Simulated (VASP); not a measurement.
# BW2 (I4/mcm) in VASP: further runs

Runs on BW2. Level: PBEsol. Tasks: single point.

All numbers are computed with VASP 6.6.1; they aren't measurements. Logs are shortened: lines on timing, memory, paths and dates and some standing lists are left out, and cuts for length are marked.

## (1) The cell of the first run

It takes space group I4/mcm (No. 140, tetragonal). Conventional cell: a = 5.432 Å, b = 5.432 Å, c = 5.036 Å, α = 90.00°, β = 90.00°, γ = 90.00°. B (site symmetry 422) has 8 W at 2.37 Å and 2 B at 2.52 Å within 3.1 Å. W (site symmetry m2m) has 4 B at 2.37 Å and 11 W at 2.64 to 3.13 Å within 3.2 Å.

## (2) Single point, PBEsol (uniaxial strain along c: +6.0 %, then relaxed in part)

The input, INCAR:

```
SYSTEM = BW2
PREC = Accurate
ENCUT = 520
EDIFF = 1E-6
ISMEAR = 0
SIGMA = 0.1
LREAL = .False.
LASPH = .True.
NELM = 80
ALGO = Fast
ISIF = 2
LWAVE = .False.
LCHARG = .False.
GGA = PS
NBANDS = 74
```

The input, KPOINTS:

```
regular mesh
0
Gamma
  6 6 8
  0 0 0
```

The input, POSCAR:

```
BW2
1.0
    5.4316618809      0.0000000000      0.0000000000
    0.0000000000      5.4316618809      0.0000000000
    0.0000000000      0.0000000000      5.0357382372
B W
4 8
Direct
    0.0000000000      0.0000000000      0.2500000000
    0.0000000000      0.0000000000      0.7500000000
    0.5000000000      0.5000000000      0.7500000000
    0.5000000000      0.5000000000      0.2500000000
    0.1718992132      0.6718992132      0.0000000000
    0.3281007868      0.1718992132      0.0000000000
    0.3281007868      0.8281007868      0.5000000000
    0.1718992132      0.3281007868      0.5000000000
    0.6718992132      0.1718992132      0.5000000000
    0.8281007868      0.6718992132      0.5000000000
    0.8281007868      0.3281007868      0.0000000000
    0.6718992132      0.8281007868      0.0000000000
```

Potentials or basis: VASP PAW PBE potentials, release 64 (B, W_sv).

The run is started by

```bash
$ cat potpaw_PBE.64/B/POTCAR potpaw_PBE.64/W_sv/POTCAR > POTCAR
$ mpirun -np 1 vasp_std > vasp.out
```

OUTCAR:

```text
SYSTEM = BW2
   PREC = Accurate
   ENCUT = 520
   EDIFF = 1E-6
   ISMEAR = 0
   LREAL = .False.
   LASPH = .True.
   NELM = 80
   ISIF = 2
   GGA = PS

 ion  position               nearest neighbor table
   1  0.000  0.000  0.250-   5 2.37   6 2.37   7 2.37   8 2.37   9 2.37  10 2.37  11 2.37  12 2.37

   2  0.000  0.000  0.750-   5 2.37   6 2.37   7 2.37   8 2.37   9 2.37  10 2.37  11 2.37  12 2.37

   3  0.500  0.500  0.750-   5 2.37   6 2.37   7 2.37   8 2.37   9 2.37  10 2.37  11 2.37  12 2.37

   4  0.500  0.500  0.250-   5 2.37   6 2.37   7 2.37   8 2.37   9 2.37  10 2.37  11 2.37  12 2.37

   5  0.172  0.672  0.000-   1 2.37   2 2.37   3 2.37   4 2.37  11 2.64   7 2.79   7 2.79  12 2.85
                             6 2.85   6 2.85  12 2.85   8 3.13  10 3.13  10 3.13   8 3.13
   6  0.328  0.172  0.000-   1 2.37   2 2.37   3 2.37   4 2.37  12 2.64   8 2.79   8 2.79   5 2.85
                            11 2.85   5 2.85  11 2.85   7 3.13   9 3.13   9 3.13   7 3.13
   7  0.328  0.828  0.500-   1 2.37   2 2.37   3 2.37   4 2.37   9 2.64   5 2.79   5 2.79  10 2.85
                             8 2.85   8 2.85  10 2.85   6 3.13  12 3.13  12 3.13   6 3.13
   8  0.172  0.328  0.500-   1 2.37   2 2.37   3 2.37   4 2.37  10 2.64   6 2.79   6 2.79   7 2.85
                             9 2.85   7 2.85   9 2.85   5 3.13  11 3.13  11 3.13   5 3.13
   9  0.672  0.172  0.500-   1 2.37   2 2.37   3 2.37   4 2.37   7 2.64  11 2.79  11 2.79   8 2.85
                            10 2.85  10 2.85   8 2.85   6 3.13  12 3.13  12 3.13   6 3.13
  10  0.828  0.672  0.500-   1 2.37   2 2.37   3 2.37   4 2.37   8 2.64  12 2.79  12 2.79   7 2.85
                             9 2.85   9 2.85   7 2.85  11 3.13  11 3.13   5 3.13   5 3.13
  11  0.828  0.328  0.000-   1 2.37   2 2.37   3 2.37   4 2.37   5 2.64   9 2.79   9 2.79  12 2.85
                             6 2.85  12 2.85   6 2.85  10 3.13  10 3.13   8 3.13   8 3.13
  12  0.672  0.828  0.000-   1 2.37   2 2.37   3 2.37   4 2.37   6 2.64  10 2.79  10 2.79  11 2.85
                             5 2.85  11 2.85   5 2.85   9 3.13   7 3.13   9 3.13   7 3.13

  LATTYP: Found a simple tetragonal cell.
 ALAT       =     5.4316618809
 C/A-ratio  =     0.9271081941

  Lattice vectors:

 A1 = (   5.4316618809,   0.0000000000,   0.0000000000)
 A2 = (   0.0000000000,   5.4316618809,   0.0000000000)
 A3 = (   0.0000000000,   0.0000000000,   5.0357382372)

Analysis of symmetry for initial positions (statically):
=====================================================================
 Subroutine PRICEL returns following result:

  LATTYP: Found a body centered tetragonal cell.
 ALAT       =     5.4316618809
 C/A-ratio  =     0.9271081941

  Lattice vectors:

 A1 = (  -2.7158309405,  -2.7158309405,  -2.5178691186)
 A2 = (   2.7158309405,   2.7158309405,  -2.5178691186)
 A3 = (   2.7158309405,  -2.7158309405,   2.5178691186)

   2 primitive cells build up your supercell.

 Routine SETGRP: Setting up the symmetry group for a
 simple tetragonal supercell.

 Subroutine GETGRP returns: Found 16 space group operations
 (whereof  8 operations were pure point group operations)
 out of a pool of 16 trial point group operations.

The static configuration has the point symmetry C_4h.
 The point group associated with its full space group is D_4h.

Analysis of symmetry for dynamics (positions and initial velocities):
=====================================================================
 Subroutine PRICEL returns following result:

  LATTYP: Found a body centered tetragonal cell.
 ALAT       =     5.4316618809
 C/A-ratio  =     0.9271081941

  Lattice vectors:

 A1 = (  -2.7158309405,  -2.7158309405,  -2.5178691186)
 A2 = (   2.7158309405,   2.7158309405,  -2.5178691186)
 A3 = (   2.7158309405,  -2.7158309405,   2.5178691186)

   2 primitive cells build up your supercell.

 Routine SETGRP: Setting up the symmetry group for a
 simple tetragonal supercell.

 Subroutine GETGRP returns: Found 16 space group operations
 (whereof  8 operations were pure point group operations)
 out of a pool of 16 trial point group operations.

The dynamic configuration has the point symmetry C_4h.
 The point group associated with its full space group is D_4h.

 Subroutine INISYM returns: Found 16 space group operations
 (whereof  8 operations are pure point group operations),
 and found     2 'primitive' translations

----------------------------------------------------------------------------------------

                                     Primitive cell

  volume of cell :      74.2846

  direct lattice vectors                    reciprocal lattice vectors
    -2.715830940 -2.715830940 -2.517869119     0.000000000 -0.184105716 -0.198580616
     2.715830940  2.715830940 -2.517869119     0.184105716  0.000000000 -0.198580616
     2.715830940 -2.715830940  2.517869119     0.184105716 -0.184105716  0.000000000

  length of vectors
     4.592509150  4.592509150  4.592509150     0.270793603  0.270793603  0.260364801

  position of ions in fractional coordinates (direct lattice)
     0.750000000  0.750000000  0.000000000
     0.250000000  0.250000000  0.000000000
     0.328100787  0.171899213  0.500000000
     0.828100787  0.328100787  0.156201574
     0.671899213  0.828100787  0.500000000
     0.171899213  0.671899213  0.843798426

  ion indices of the primitive-cell ions
   primitive index   ion index
                 1           1
                 2           2
                 3           5
                 4           6
                 5           7
                 6           8

----------------------------------------------------------------------------------------

 KPOINTS: regular mesh

Automatic generation of k-mesh.
 Grid dimensions read from file:
 generate k-points for:    6    6    8

 Generating k-lattice:

  Cartesian coordinates                     Fractional coordinates (reciprocal lattice)
     0.030684286  0.000000000  0.000000000     0.166666667  0.000000000  0.000000000
     0.000000000  0.030684286  0.000000000     0.000000000  0.166666667  0.000000000
     0.000000000  0.000000000  0.024822577     0.000000000  0.000000000  0.125000000

  Length of vectors
     0.030684286  0.030684286  0.024822577

  Shift w.r.t. Gamma in fractional coordinates (k-lattice)
     0.000000000  0.000000000  0.000000000

 Subroutine IBZKPT returns following result:
 ===========================================

 Found     50 irreducible k-points:

 Following reciprocal coordinates:
            Coordinates               Weight
  0.000000  0.000000  0.000000      1.000000
  0.166667  0.000000  0.000000      4.000000
  0.333333  0.000000  0.000000      4.000000
  0.500000  0.000000  0.000000      2.000000
  0.166667  0.166667  0.000000      4.000000
  0.333333  0.166667  0.000000      8.000000
[... 16 lines left out ...]
  0.333333  0.000000  0.250000      8.000000
  0.500000  0.000000  0.250000      4.000000
 [... further k-points ...]
   k-points           NKPTS =     50   k-points in BZ     NKDIM =     50   number of bands    NBANDS=     74
   number of dos      NEDOS =    301   number of ions     NIONS =     12
   total plane-waves  NPLWV =  64000
   dimension x,y,z NGX =    40 NGY =   40 NGZ =   40
   dimension x,y,z NGXF=    80 NGYF=   80 NGZF=   80
   ions per type =               4   8
   NGX,Y,Z   is equivalent  to a cutoff of  12.24, 12.24, 13.21 a.u.
   NGXF,Y,Z  is equivalent  to a cutoff of  24.49, 24.49, 26.41 a.u.
 SYSTEM =  BW2
   PREC   = accura    normal or accurate (medium, high low for compatibility)
   ISTART =      0    job   : 0-new  1-cont  2-samecut
   ICHARG =      2    charge: 1-file 2-atom 10-const
   ISPIN  =      1    spin polarized calculation?
   LNONCOLLINEAR =      F non collinear calculations
   LSORBIT =      F    spin-orbit coupling
   LASPH  =      T    aspherical Exc in radial PAW
   ENCUT  =  520.0 eV  38.22 Ry    6.18 a.u.  10.10 10.10  9.36*2*pi/ulx,y,z
   NELM   =     80;   NELMIN=  2; NELMDL= -5     # of ELM steps
   EDIFF  = 0.1E-05   stopping-criterion for ELM
   LREAL  =      F    real-space projection
   EDIFFG = 0.1E-04   stopping-criterion for IOM
   NSW    =      0    number of steps for IOM
   IBRION =     -1    ionic relax: 0-MD 1-quasi-New 2-CG
   NFREE  =      0    steps in history (QN), initial steepest desc. (CG)
   ISIF   =      2    stress and relaxation
   ISYM   =      2    0-nonsym 1-usesym 2-fastsym
   POTIM  = 0.5000    time-step for ionic-motion
   TEBEG  =    0.0;   TEEND  =   0.0 temperature during run
   PSTRESS=    0.0 pullay stress
   NELECT =     124.0000    total number of electrons
   NUPDOWN=      -1.0000    fix difference up-down
   EMIN   =  10.00;   EMAX   =-10.00  energy-range for DOS
   EFERMI =   0.00;   METHOD = LEGACY
   ISMEAR =     0;   SIGMA  =   0.10  broadening in eV -4-tet -1-fermi 0-gaus
   EFERMI_NEDOS =   21; number of points for ismear=-14 and -15
   IALGO  =     68    algorithm
   IMIX   =      4    mixing-type and parameters
     AMIX     =   0.40;   BMIX     =  1.00
     AMIX_MAG =   1.60;   BMIX_MAG =  1.00
  volume/ion in A,a.u.               =      12.38        83.55
  Fermi-wavevector in a.u.,A,eV,Ry     =   1.541366  2.912760 32.324858  2.375810
  Thomas-Fermi vector in A             =   2.647322
   LORBIT       =      0    0 simple, 1 ext, 2 COOP (PROOUT), +10 PAW based schemes
   GGA     = PS    functional components
   LHFCALC =     F    Hartree Fock is set to
   AEXX    =    0.0000 exact exchange contribution
   IVDW    =     0    specifies the selected vdW correction
   LEPSILON=     F    determine dielectric tensor
   LRPA    =     F    only Hartree local field effects (RPA)
 non-spin polarized calculation
 RMM-DIIS sequential band-by-band and
 Gauss-broadening in eV      SIGMA  =   0.10
  energy-cutoff  :      520.00
  volume of cell :      148.57
 maximum number of plane-waves:      4028
   NGX = 21   NGY = 21   NGZ = 19

 number of electron     123.9999990 magnetization

 Free energy of the ion-electron system (eV)
  ---------------------------------------------------
  ext. energy  EPLUGINS =         0.00000000
  ---------------------------------------------------
  free energy    TOTEN  =      -141.66900600 eV

  energy without entropy =     -141.63787301  energy(sigma->0) =     -141.65343951

 E-fermi :  11.1822     XC(G=0): -13.7103

 val. band max:       11.1713944697   @ k =   0.5000   0.5000   0.1250
 cond. band min:      11.1909997937   @ k =   0.3333   0.3333   0.1250
 fundamental gap:      0.0196053240
 Fermi energy:        11.1822011473

 k-point     1 :       0.0000    0.0000    0.0000
  band No.  band energies     occupation
      1     -62.9666      2.00000
      2     -62.8981      2.00000
      3     -62.8731      2.00000
      4     -62.8731      2.00000
      5     -62.8713      2.00000
      6     -62.8437      2.00000
[... 66 lines left out ...]
     73      13.6742      0.00000
     74      13.6750      0.00000

 k-point     2 :       0.1667    0.0000    0.0000
  band No.  band energies     occupation
      1     -62.9618      2.00000
      2     -62.8966      2.00000
      3     -62.8841      2.00000
      4     -62.8733      2.00000
      5     -62.8697      2.00000
      6     -62.8377      2.00000
[... 66 lines left out ...]
     73      14.0196      0.00000
     74      14.0958      0.00000

 k-point     3 :       0.3333    0.0000    0.0000
  band No.  band energies     occupation
      1     -62.9482      2.00000
      2     -62.9054      2.00000
      3     -62.8921      2.00000
      4     -62.8785      2.00000
      5     -62.8604      2.00000
      6     -62.8364      2.00000
[... 1606 lines left out ...]
     73      14.0784      0.00000
     74      14.3513      0.00000

 k-point    24 :       0.5000    0.0000    0.2500
  band No.  band energies     occupation
      1     -62.9202      2.00000
      2     -62.9202      2.00000
      3     -62.8878      2.00000
      4     -62.8878      2.00000
      5     -62.8490      2.00000
      6     -62.8490      2.00000
[... 66 lines left out ...]
     73      14.4536      0.00000
     74      14.5639      0.00000

 [... further k-points ...]

------------------------ aborting loop because EDIFF is reached ----------------------------------------

  FORCE on cell =-STRESS in cart. coord.  units (eV):
  Direction    XX          YY          ZZ          XY          YZ          ZX
  --------------------------------------------------------------------------------------
  -------------------------------------------------------------------------------------
  Total        0.7019703      0.7019703    -15.1891526      0.0000000      0.0000000     -0.0000000
  in kB        7.5700840      7.5700840   -163.8006142      0.0000000      0.0000000     -0.0000000
  external PRESSURE =     -49.5534820 kB  Pullay stress =       0.0000000 kB

 VOLUME and BASIS-vectors are now :
 -----------------------------------------------------------------------------
  energy-cutoff  :      520.00
  volume of cell :      148.57
      direct lattice vectors                 reciprocal lattice vectors
     5.431661881  0.000000000  0.000000000     0.184105716  0.000000000  0.000000000
     0.000000000  5.431661881  0.000000000     0.000000000  0.184105716  0.000000000
     0.000000000  0.000000000  5.035738237     0.000000000  0.000000000  0.198580616

 POSITION                                       TOTAL-FORCE (eV/Angst)
 -----------------------------------------------------------------------------------
      0.00000      0.00000      1.25893         0.000000      0.000000      0.000000
      0.00000      0.00000      3.77680         0.000000     -0.000000      0.000000
      2.71583      2.71583      3.77680         0.000000      0.000000      0.000000
      2.71583      2.71583      1.25893         0.000000     -0.000000      0.000000
      0.93370      3.64953      0.00000         0.002832      0.002832      0.000000
      1.78213      0.93370      0.00000        -0.002832      0.002832      0.000000
      1.78213      4.49796      2.51787        -0.002832     -0.002832      0.000000
      0.93370      1.78213      2.51787         0.002832     -0.002832     -0.000000
      3.64953      0.93370      2.51787         0.002832      0.002832     -0.000000
      4.49796      3.64953      2.51787        -0.002832      0.002832      0.000000
      4.49796      1.78213      0.00000        -0.002832     -0.002832     -0.000000
      3.64953      4.49796      0.00000         0.002832     -0.002832      0.000000
 -----------------------------------------------------------------------------------
    total drift:                                0.000000     -0.000000      0.000000

  FREE ENERGIE OF THE ION-ELECTRON SYSTEM (eV)
  ---------------------------------------------------
  free  energy   TOTEN  =      -141.6690060043 eV

  energy  without entropy=     -141.6378730107  energy(sigma->0) =     -141.65343951
```

Wall time 14 min (1 thread of Intel Xeon 6975P-C (Granite Rapids), shared host); peak memory 0.5 GiB.

What came out:

| Item | Value |
| --- | --- |
| Free energy | -141.6690 eV |
| Pressure | -5.0 GPa |
| Largest force | 0.004 eV/Å |
| Band gap on the k mesh | zero (bands 62 and 63 overlap by 0.85 eV) |

Forces on the atoms (eV/Å):
```
B    0.000  0.000  0.000
B    0.000  0.000  0.000
B    0.000  0.000  0.000
B    0.000  0.000  0.000
W    0.003  0.003  0.000
W   -0.003  0.003  0.000
W   -0.003 -0.003  0.000
W    0.003 -0.003  0.000
W    0.003  0.003  0.000
W   -0.003  0.003  0.000
W   -0.003 -0.003  0.000
W    0.003 -0.003  0.000
```

Stress tensor (GPa, compression positive):
```
  0.76   0.00   0.00
  0.00   0.76   0.00
  0.00   0.00 -16.38
```

Levels at points of the mesh, in eV from the Fermi level:
| k point | band 60 | band 61 | band 62 | band 63 | band 64 | band 65 |
| --- | --- | --- | --- | --- | --- | --- |
| (0.00, 0.00, 0.00) | -1.20 | -1.08 | -0.29 | -0.29 | -0.16 | 0.01 |
| (0.50, 0.00, 0.00) | -0.89 | -0.41 | -0.41 | 0.24 | 0.24 | 0.53 |
| (0.50, 0.50, 0.00) | -0.81 | 0.03 | 0.03 | 0.18 | 0.18 | 0.45 |
| (0.00, 0.00, 0.50) | -1.26 | -0.03 | -0.03 | 0.13 | 0.13 | 0.13 |
| (0.50, 0.00, 0.50) | -1.71 | 0.30 | 0.30 | 0.30 | 0.30 | 1.93 |
| (0.50, 0.50, 0.50) | -1.80 | 0.04 | 0.04 | 0.04 | 0.04 | 1.26 |

Caveat: the cell differs from its parent crystal (uniaxial strain along c: +6.0 %, then relaxed in part); the stress differs along the axes, from -16 to 1 GPa; the PAW data sets were made with another functional, which shifts forces and pressure a little; spin-orbit coupling is left out, which moves the levels of the heavy elements.

## (3) Single point, PBEsol (uniaxial strain along c: +6.0 %)

The input, INCAR:

```
ALGO = Fast ; EDIFF = 1E-6
ENCUT = 520 ; GGA = PS
ISIF = 2 ; ISMEAR = 0
LASPH = True ; LCHARG = True
LELF = True ; LREAL = False
LVHAR = True ; LWAVE = False
NBANDS = 74 ; NELM = 100
PREC = Accurate ; SIGMA = 0.1
```

The input, KPOINTS:

```
k-points
0
Gamma
  6 6 8
```

The input, POSCAR:

```
BW2
1.0
    5.4532013674      0.0000000000      0.0000000000
    0.0000000000      5.4532013674      0.0000000000
    0.0000000000      0.0000000000      5.0357382372
B W
4 8
Direct
    0.0000000000      0.0000000000      0.2500000000
    0.0000000000      0.0000000000      0.7500000000
    0.5000000000      0.5000000000      0.7500000000
    0.5000000000      0.5000000000      0.2500000000
    0.1710793004      0.6710793004      0.0000000000
    0.3289206996      0.1710793004      0.0000000000
    0.3289206996      0.8289206996      0.5000000000
    0.1710793004      0.3289206996      0.5000000000
    0.6710793004      0.1710793004      0.5000000000
    0.8289206996      0.6710793004      0.5000000000
    0.8289206996      0.3289206996      0.0000000000
    0.6710793004      0.8289206996      0.0000000000
```

Potentials or basis: VASP PAW PBE potentials, release 64 (B, W_sv).

The run is started by

```bash
$ cat potpaw_PBE.64/B/POTCAR potpaw_PBE.64/W_sv/POTCAR > POTCAR
$ mpirun -np 1 vasp_std > vasp.out
```

Wall time 15 min (1 thread of Intel Xeon 6975P-C (Granite Rapids), shared host); peak memory 0.5 GiB.

Results (log left out):

- Free energy: -141.6611 eV
- Pressure: -7.6 GPa
- Largest force: 0.156 eV/Å
- Band gap on the k mesh: zero (bands 62 and 63 overlap by 0.85 eV)

Forces on the atoms (eV/Å):
```
B    0.000  0.000  0.000
B    0.000  0.000  0.000
B    0.000  0.000  0.000
B    0.000  0.000  0.000
W    0.110  0.110  0.000
W   -0.110  0.110  0.000
W   -0.110 -0.110  0.000
W    0.110 -0.110  0.000
W    0.110  0.110  0.000
W   -0.110  0.110  0.000
W   -0.110 -0.110  0.000
W    0.110 -0.110  0.000
```

Stress tensor (GPa, compression positive):
```
 -1.98   0.00   0.00
  0.00  -1.98   0.00
  0.00   0.00 -18.81
```

Levels at points of the mesh, in eV from the Fermi level:
| k point | band 59 | band 60 | band 61 | band 62 | band 63 | band 64 | band 65 | band 66 |
| --- | --- | --- | --- | --- | --- | --- | --- | --- |
| (0.00, 0.00, 0.00) | -1.55 | -1.13 | -1.03 | -0.28 | -0.28 | -0.20 | 0.08 | 0.61 |
| (0.50, 0.00, 0.00) | -0.91 | -0.91 | -0.41 | -0.41 | 0.20 | 0.20 | 0.47 | 0.47 |
| (0.50, 0.50, 0.00) | -0.83 | -0.83 | -0.01 | -0.01 | 0.22 | 0.22 | 0.45 | 0.45 |
| (0.00, 0.00, 0.50) | -1.33 | -1.33 | -0.08 | -0.08 | 0.12 | 0.12 | 0.12 | 0.12 |
| (0.50, 0.00, 0.50) | -1.72 | -1.72 | 0.27 | 0.27 | 0.27 | 0.27 | 1.88 | 1.88 |
| (0.50, 0.50, 0.50) | -1.82 | -1.82 | 0.06 | 0.06 | 0.06 | 0.06 | 1.25 | 1.25 |

Caveat: the cell differs from its parent crystal (uniaxial strain along c: +6.0 %); the stress differs along the axes, from -19 to -2 GPa; the PAW data sets were made with another functional, which shifts forces and pressure a little; spin-orbit coupling is left out, which moves the levels of the heavy elements.

The gap in the log of VASP goes by the Fermi energy; the results here count the filled bands.